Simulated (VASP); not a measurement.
# LaTe (Fm-3m) in VASP: notebook

One crystal, LaTe, is run at these levels: PBE, LAK, TPSS, revTPSS; tasks: band structure.

All numbers are computed with VASP 6.6.1; they aren't measurements. Logs are shortened: lines on timing, memory, paths and dates and some standing lists are left out, and cuts for length are marked.

## 1. The crystal as given

Symmetry: Fm-3m, No. 225, cubic system. The conventional cell has a = 6.436 Å, b = 6.436 Å, c = 6.436 Å, α = 90.00°, β = 90.00°, γ = 90.00°. Around La (site symmetry m-3m) lie 6 Te at 3.22 Å. Te (site symmetry m-3m) has 6 La at 3.22 Å as nearest neighbours.

## 2. Band structure, PBE

INCAR reads:

```
ALGO = Normal
EDIFF = 1E-7
ENCUT = 600
GGA = PE
ISIF = 2
ISMEAR = -1
LASPH = True
LCHARG = False
LMAXMIX = 6
LREAL = False
LWAVE = False
NBANDS = 16
NELM = 80
PREC = Accurate
SIGMA = 0.05
```

KPOINTS reads:

```
k-points
0
Gamma
  7 7 7
```

POSCAR reads:

```
LaTe
1.0
    0.0000000000      3.2180000000      3.2180000000
    3.2180000000      0.0000000000      3.2180000000
    3.2180000000      3.2180000000      0.0000000000
La Te
1 1
Direct
    0.0000000000      0.0000000000      0.0000000000
    0.5000000000      0.5000000000      0.5000000000
```

KPOINTS_OPT reads:

```
path GXWKGLUWLK,UX
10
line-mode
reciprocal
 0.0000000000  0.0000000000  0.0000000000  G
 0.5000000000  0.0000000000  0.5000000000  X

 0.5000000000  0.0000000000  0.5000000000  X
 0.5000000000  0.2500000000  0.7500000000  W

 0.5000000000  0.2500000000  0.7500000000  W
 0.3750000000  0.3750000000  0.7500000000  K

 0.3750000000  0.3750000000  0.7500000000  K
 0.0000000000  0.0000000000  0.0000000000  G

 0.0000000000  0.0000000000  0.0000000000  G
 0.5000000000  0.5000000000  0.5000000000  L

 0.5000000000  0.5000000000  0.5000000000  L
 0.6250000000  0.2500000000  0.6250000000  U

 0.6250000000  0.2500000000  0.6250000000  U
 0.5000000000  0.2500000000  0.7500000000  W

 0.5000000000  0.2500000000  0.7500000000  W
 0.5000000000  0.5000000000  0.5000000000  L

 0.5000000000  0.5000000000  0.5000000000  L
 0.3750000000  0.3750000000  0.7500000000  K

 0.6250000000  0.2500000000  0.6250000000  U
 0.5000000000  0.0000000000  0.5000000000  X
```

Potentials or basis: VASP PAW PBE potentials, release 64 (La_GW, Te_GW).

Launch:

```console
$ cat potpaw_PBE.64/La_GW/POTCAR potpaw_PBE.64/Te_GW/POTCAR > POTCAR
$ mpirun -np 1 vasp_std > vasp.out
```

OUTCAR:

```text
EDIFF = 1E-7
   ENCUT = 600
   GGA = PE
   ISIF = 2
   ISMEAR = -1
   LASPH = True
   LREAL = False
   NELM = 80
   PREC = Accurate

 ion  position               nearest neighbor table
   1  0.000  0.000  0.000-   2 3.22   2 3.22   2 3.22   2 3.22   2 3.22   2 3.22
   2  0.500  0.500  0.500-   1 3.22   1 3.22   1 3.22   1 3.22   1 3.22   1 3.22

  LATTYP: Found a face centered cubic cell.
 ALAT       =     6.4360000000

  Lattice vectors:

 A1 = (   0.0000000000,   3.2180000000,   3.2180000000)
 A2 = (   3.2180000000,   0.0000000000,   3.2180000000)
 A3 = (   3.2180000000,   3.2180000000,   0.0000000000)

Analysis of symmetry for initial positions (statically):
=====================================================================
 Subroutine PRICEL returns:
 Original cell was already a primitive cell.

 Routine SETGRP: Setting up the symmetry group for a
 face centered cubic supercell.

 Subroutine GETGRP returns: Found 48 space group operations
 (whereof 48 operations were pure point group operations)
 out of a pool of 48 trial point group operations.

The static configuration has the point symmetry O_h .

Analysis of symmetry for dynamics (positions and initial velocities):
=====================================================================
 Subroutine PRICEL returns:
 Original cell was already a primitive cell.

 Routine SETGRP: Setting up the symmetry group for a
 face centered cubic supercell.

 Subroutine GETGRP returns: Found 48 space group operations
 (whereof 48 operations were pure point group operations)
 out of a pool of 48 trial point group operations.

The dynamic configuration has the point symmetry O_h .

 Subroutine INISYM returns: Found 48 space group operations
 (whereof 48 operations are pure point group operations),
 and found     1 'primitive' translations

----------------------------------------------------------------------------------------

                                     Primitive cell

  volume of cell :      66.6482

  direct lattice vectors                    reciprocal lattice vectors
     0.000000000  3.218000000  3.218000000    -0.155376010  0.155376010  0.155376010
     3.218000000  0.000000000  3.218000000     0.155376010 -0.155376010  0.155376010
     3.218000000  3.218000000  0.000000000     0.155376010  0.155376010 -0.155376010

  length of vectors
     4.550939244  4.550939244  4.550939244     0.269119144  0.269119144  0.269119144

  position of ions in fractional coordinates (direct lattice)
     0.000000000  0.000000000  0.000000000
[... 72 lines left out ...]
   NELM   =     80;   NELMIN=  2; NELMDL= -5     # of ELM steps
   EDIFF  = 0.1E-06   stopping-criterion for ELM
   LREAL  =      F    real-space projection
   EDIFFG = 0.1E-05   stopping-criterion for IOM
   NSW    =      0    number of steps for IOM
   IBRION =     -1    ionic relax: 0-MD 1-quasi-New 2-CG
   NFREE  =      0    steps in history (QN), initial steepest desc. (CG)
   ISIF   =      2    stress and relaxation
   ISYM   =      2    0-nonsym 1-usesym 2-fastsym
   POTIM  = 0.5000    time-step for ionic-motion
   TEBEG  =    0.0;   TEEND  =   0.0 temperature during run
   PSTRESS=    0.0 pullay stress
   NELECT =      17.0000    total number of electrons
   NUPDOWN=      -1.0000    fix difference up-down
   EMIN   =  10.00;   EMAX   =-10.00  energy-range for DOS
   EFERMI =   0.00;   METHOD = LEGACY
   ISMEAR =    -1;   SIGMA  =   0.05  broadening in eV -4-tet -1-fermi 0-gaus
   EFERMI_NEDOS =   21; number of points for ismear=-14 and -15
   IALGO  =     38    algorithm
   IMIX   =      4    mixing-type and parameters
     AMIX     =   0.40;   BMIX     =  1.00
     AMIX_MAG =   1.60;   BMIX_MAG =  1.00
  volume/ion in A,a.u.               =      33.32       224.88
  Fermi-wavevector in a.u.,A,eV,Ry     =   1.038234  1.961977 14.666116  1.077929
  Thomas-Fermi vector in A             =   2.172708
   LORBIT       =      0    0 simple, 1 ext, 2 COOP (PROOUT), +10 PAW based schemes
   GGA     = PE    functional components
   LHFCALC =     F    Hartree Fock is set to
   AEXX    =    0.0000 exact exchange contribution
   IVDW    =     0    specifies the selected vdW correction
   LEPSILON=     F    determine dielectric tensor
   LRPA    =     F    only Hartree local field effects (RPA)
 non-spin polarized calculation
  energy-cutoff  :      600.00
  volume of cell :       66.65
 maximum number of plane-waves:      2243
   NGX = 19   NGY = 19   NGZ = 19

 number of electron      17.0000000 magnetization

 Free energy of the ion-electron system (eV)
  ---------------------------------------------------
  ext. energy  EPLUGINS =         0.00000000
  ---------------------------------------------------
  free energy    TOTEN  =       -11.02561864 eV

  energy without entropy =      -11.01179542  energy(sigma->0) =      -11.01870703

 E-fermi :   8.8036     XC(G=0):  -9.6481

 val. band max:        8.7702757893   @ k =   0.1429   0.0000   0.0000
 cond. band min:       8.8379793163   @ k =   0.4286   0.1429   0.0000
 fundamental gap:      0.0677035270
 Fermi energy:         8.8035716732

 k-point     1 :       0.0000    0.0000    0.0000
  band No.  band energies     occupation
      1     -24.7197      2.00000
      2      -8.3814      2.00000
      3      -8.3814      2.00000
      4      -8.3814      2.00000
      5      -3.5802      2.00000
      6       6.4246      2.00000
[... 357 lines left out ...]
      3      -8.5957      2.00000
      4      -8.4880      2.00000
      5      -2.9191      2.00000
      6       4.6138      2.00000
[... 8 lines left out ...]
     15      10.1690      0.00000
     16      10.5583      0.00000

------------------------ aborting loop because EDIFF is reached ----------------------------------------

  FORCE on cell =-STRESS in cart. coord.  units (eV):
  Direction    XX          YY          ZZ          XY          YZ          ZX
  --------------------------------------------------------------------------------------
  -------------------------------------------------------------------------------------
  Total        0.5483869      0.5483869      0.5483869      0.0000000      0.0000000     -0.0000000
  in kB       13.1828578     13.1828578     13.1828578      0.0000000      0.0000000     -0.0000000
  external PRESSURE =      13.1828578 kB  Pullay stress =       0.0000000 kB

 VOLUME and BASIS-vectors are now :
 -----------------------------------------------------------------------------
  energy-cutoff  :      600.00
  volume of cell :       66.65
      direct lattice vectors                 reciprocal lattice vectors
     0.000000000  3.218000000  3.218000000    -0.155376010  0.155376010  0.155376010
     3.218000000  0.000000000  3.218000000     0.155376010 -0.155376010  0.155376010
     3.218000000  3.218000000  0.000000000     0.155376010  0.155376010 -0.155376010

 POSITION                                       TOTAL-FORCE (eV/Angst)
 -----------------------------------------------------------------------------------
      0.00000      0.00000      0.00000         0.000000     -0.000000     -0.000000
      3.21800      3.21800      3.21800        -0.000000      0.000000      0.000000
 -----------------------------------------------------------------------------------
    total drift:                                0.000000      0.000000      0.000000

  FREE ENERGIE OF THE ION-ELECTRON SYSTEM (eV)
  ---------------------------------------------------
  free  energy   TOTEN  =       -11.0256186411 eV

  energy  without entropy=      -11.0117954219  energy(sigma->0) =      -11.01870703
```

Wall time 2.2 min (1 thread of AMD EPYC 7R43 (Zen 3), shared host); peak memory 0.18 GiB.

Results:

- Free energy: -11.0256 eV
- Pressure: 1.3 GPa
- Band gap along the path: none (metal or under the smearing width)

Levels at the corners of the path, in eV from the Fermi level:
```csv
point,band 6,band 7,band 8,band 9,band 10,band 11,band 12,band 13
Γ,-2.38,-2.38,-2.38,-0.07,-0.07,-0.07,0.59,0.59
X,-3.72,-2.79,-2.79,-1.67,1.16,1.17,1.24,1.24
X,-3.72,-2.79,-2.79,-1.67,1.16,1.17,1.24,1.24
W,-4.08,-3.57,-3.57,0.39,0.39,1.20,1.20,1.25
W,-4.08,-3.57,-3.57,0.39,0.39,1.20,1.20,1.25
K,-4.04,-3.69,-3.41,-0.45,1.05,1.09,1.20,1.25
K,-4.04,-3.69,-3.41,-0.45,1.05,1.09,1.20,1.25
Γ,-2.38,-2.38,-2.38,-0.07,-0.07,-0.07,0.59,0.59
Γ,-2.38,-2.38,-2.38,-0.07,-0.07,-0.07,0.59,0.59
L,-5.31,-3.96,-3.96,0.71,1.06,1.06,1.28,1.28
L,-5.31,-3.96,-3.96,0.71,1.06,1.06,1.28,1.28
U,-4.04,-3.69,-3.41,-0.45,1.05,1.09,1.20,1.25
U,-4.04,-3.69,-3.41,-0.45,1.05,1.09,1.20,1.25
W,-4.08,-3.57,-3.57,0.39,0.39,1.20,1.20,1.25
W,-4.08,-3.57,-3.57,0.39,0.39,1.20,1.20,1.25
L,-5.31,-3.96,-3.96,0.71,1.06,1.06,1.28,1.28
L,-5.31,-3.96,-3.96,0.71,1.06,1.06,1.28,1.28
K,-4.04,-3.69,-3.41,-0.45,1.05,1.09,1.20,1.25
U,-4.04,-3.69,-3.41,-0.45,1.05,1.09,1.20,1.25
X,-3.72,-2.79,-2.79,-1.67,1.16,1.17,1.24,1.24
```

Caveat: spin-orbit coupling is left out, which moves the levels of the heavy elements.

[end of part 1 of 2]
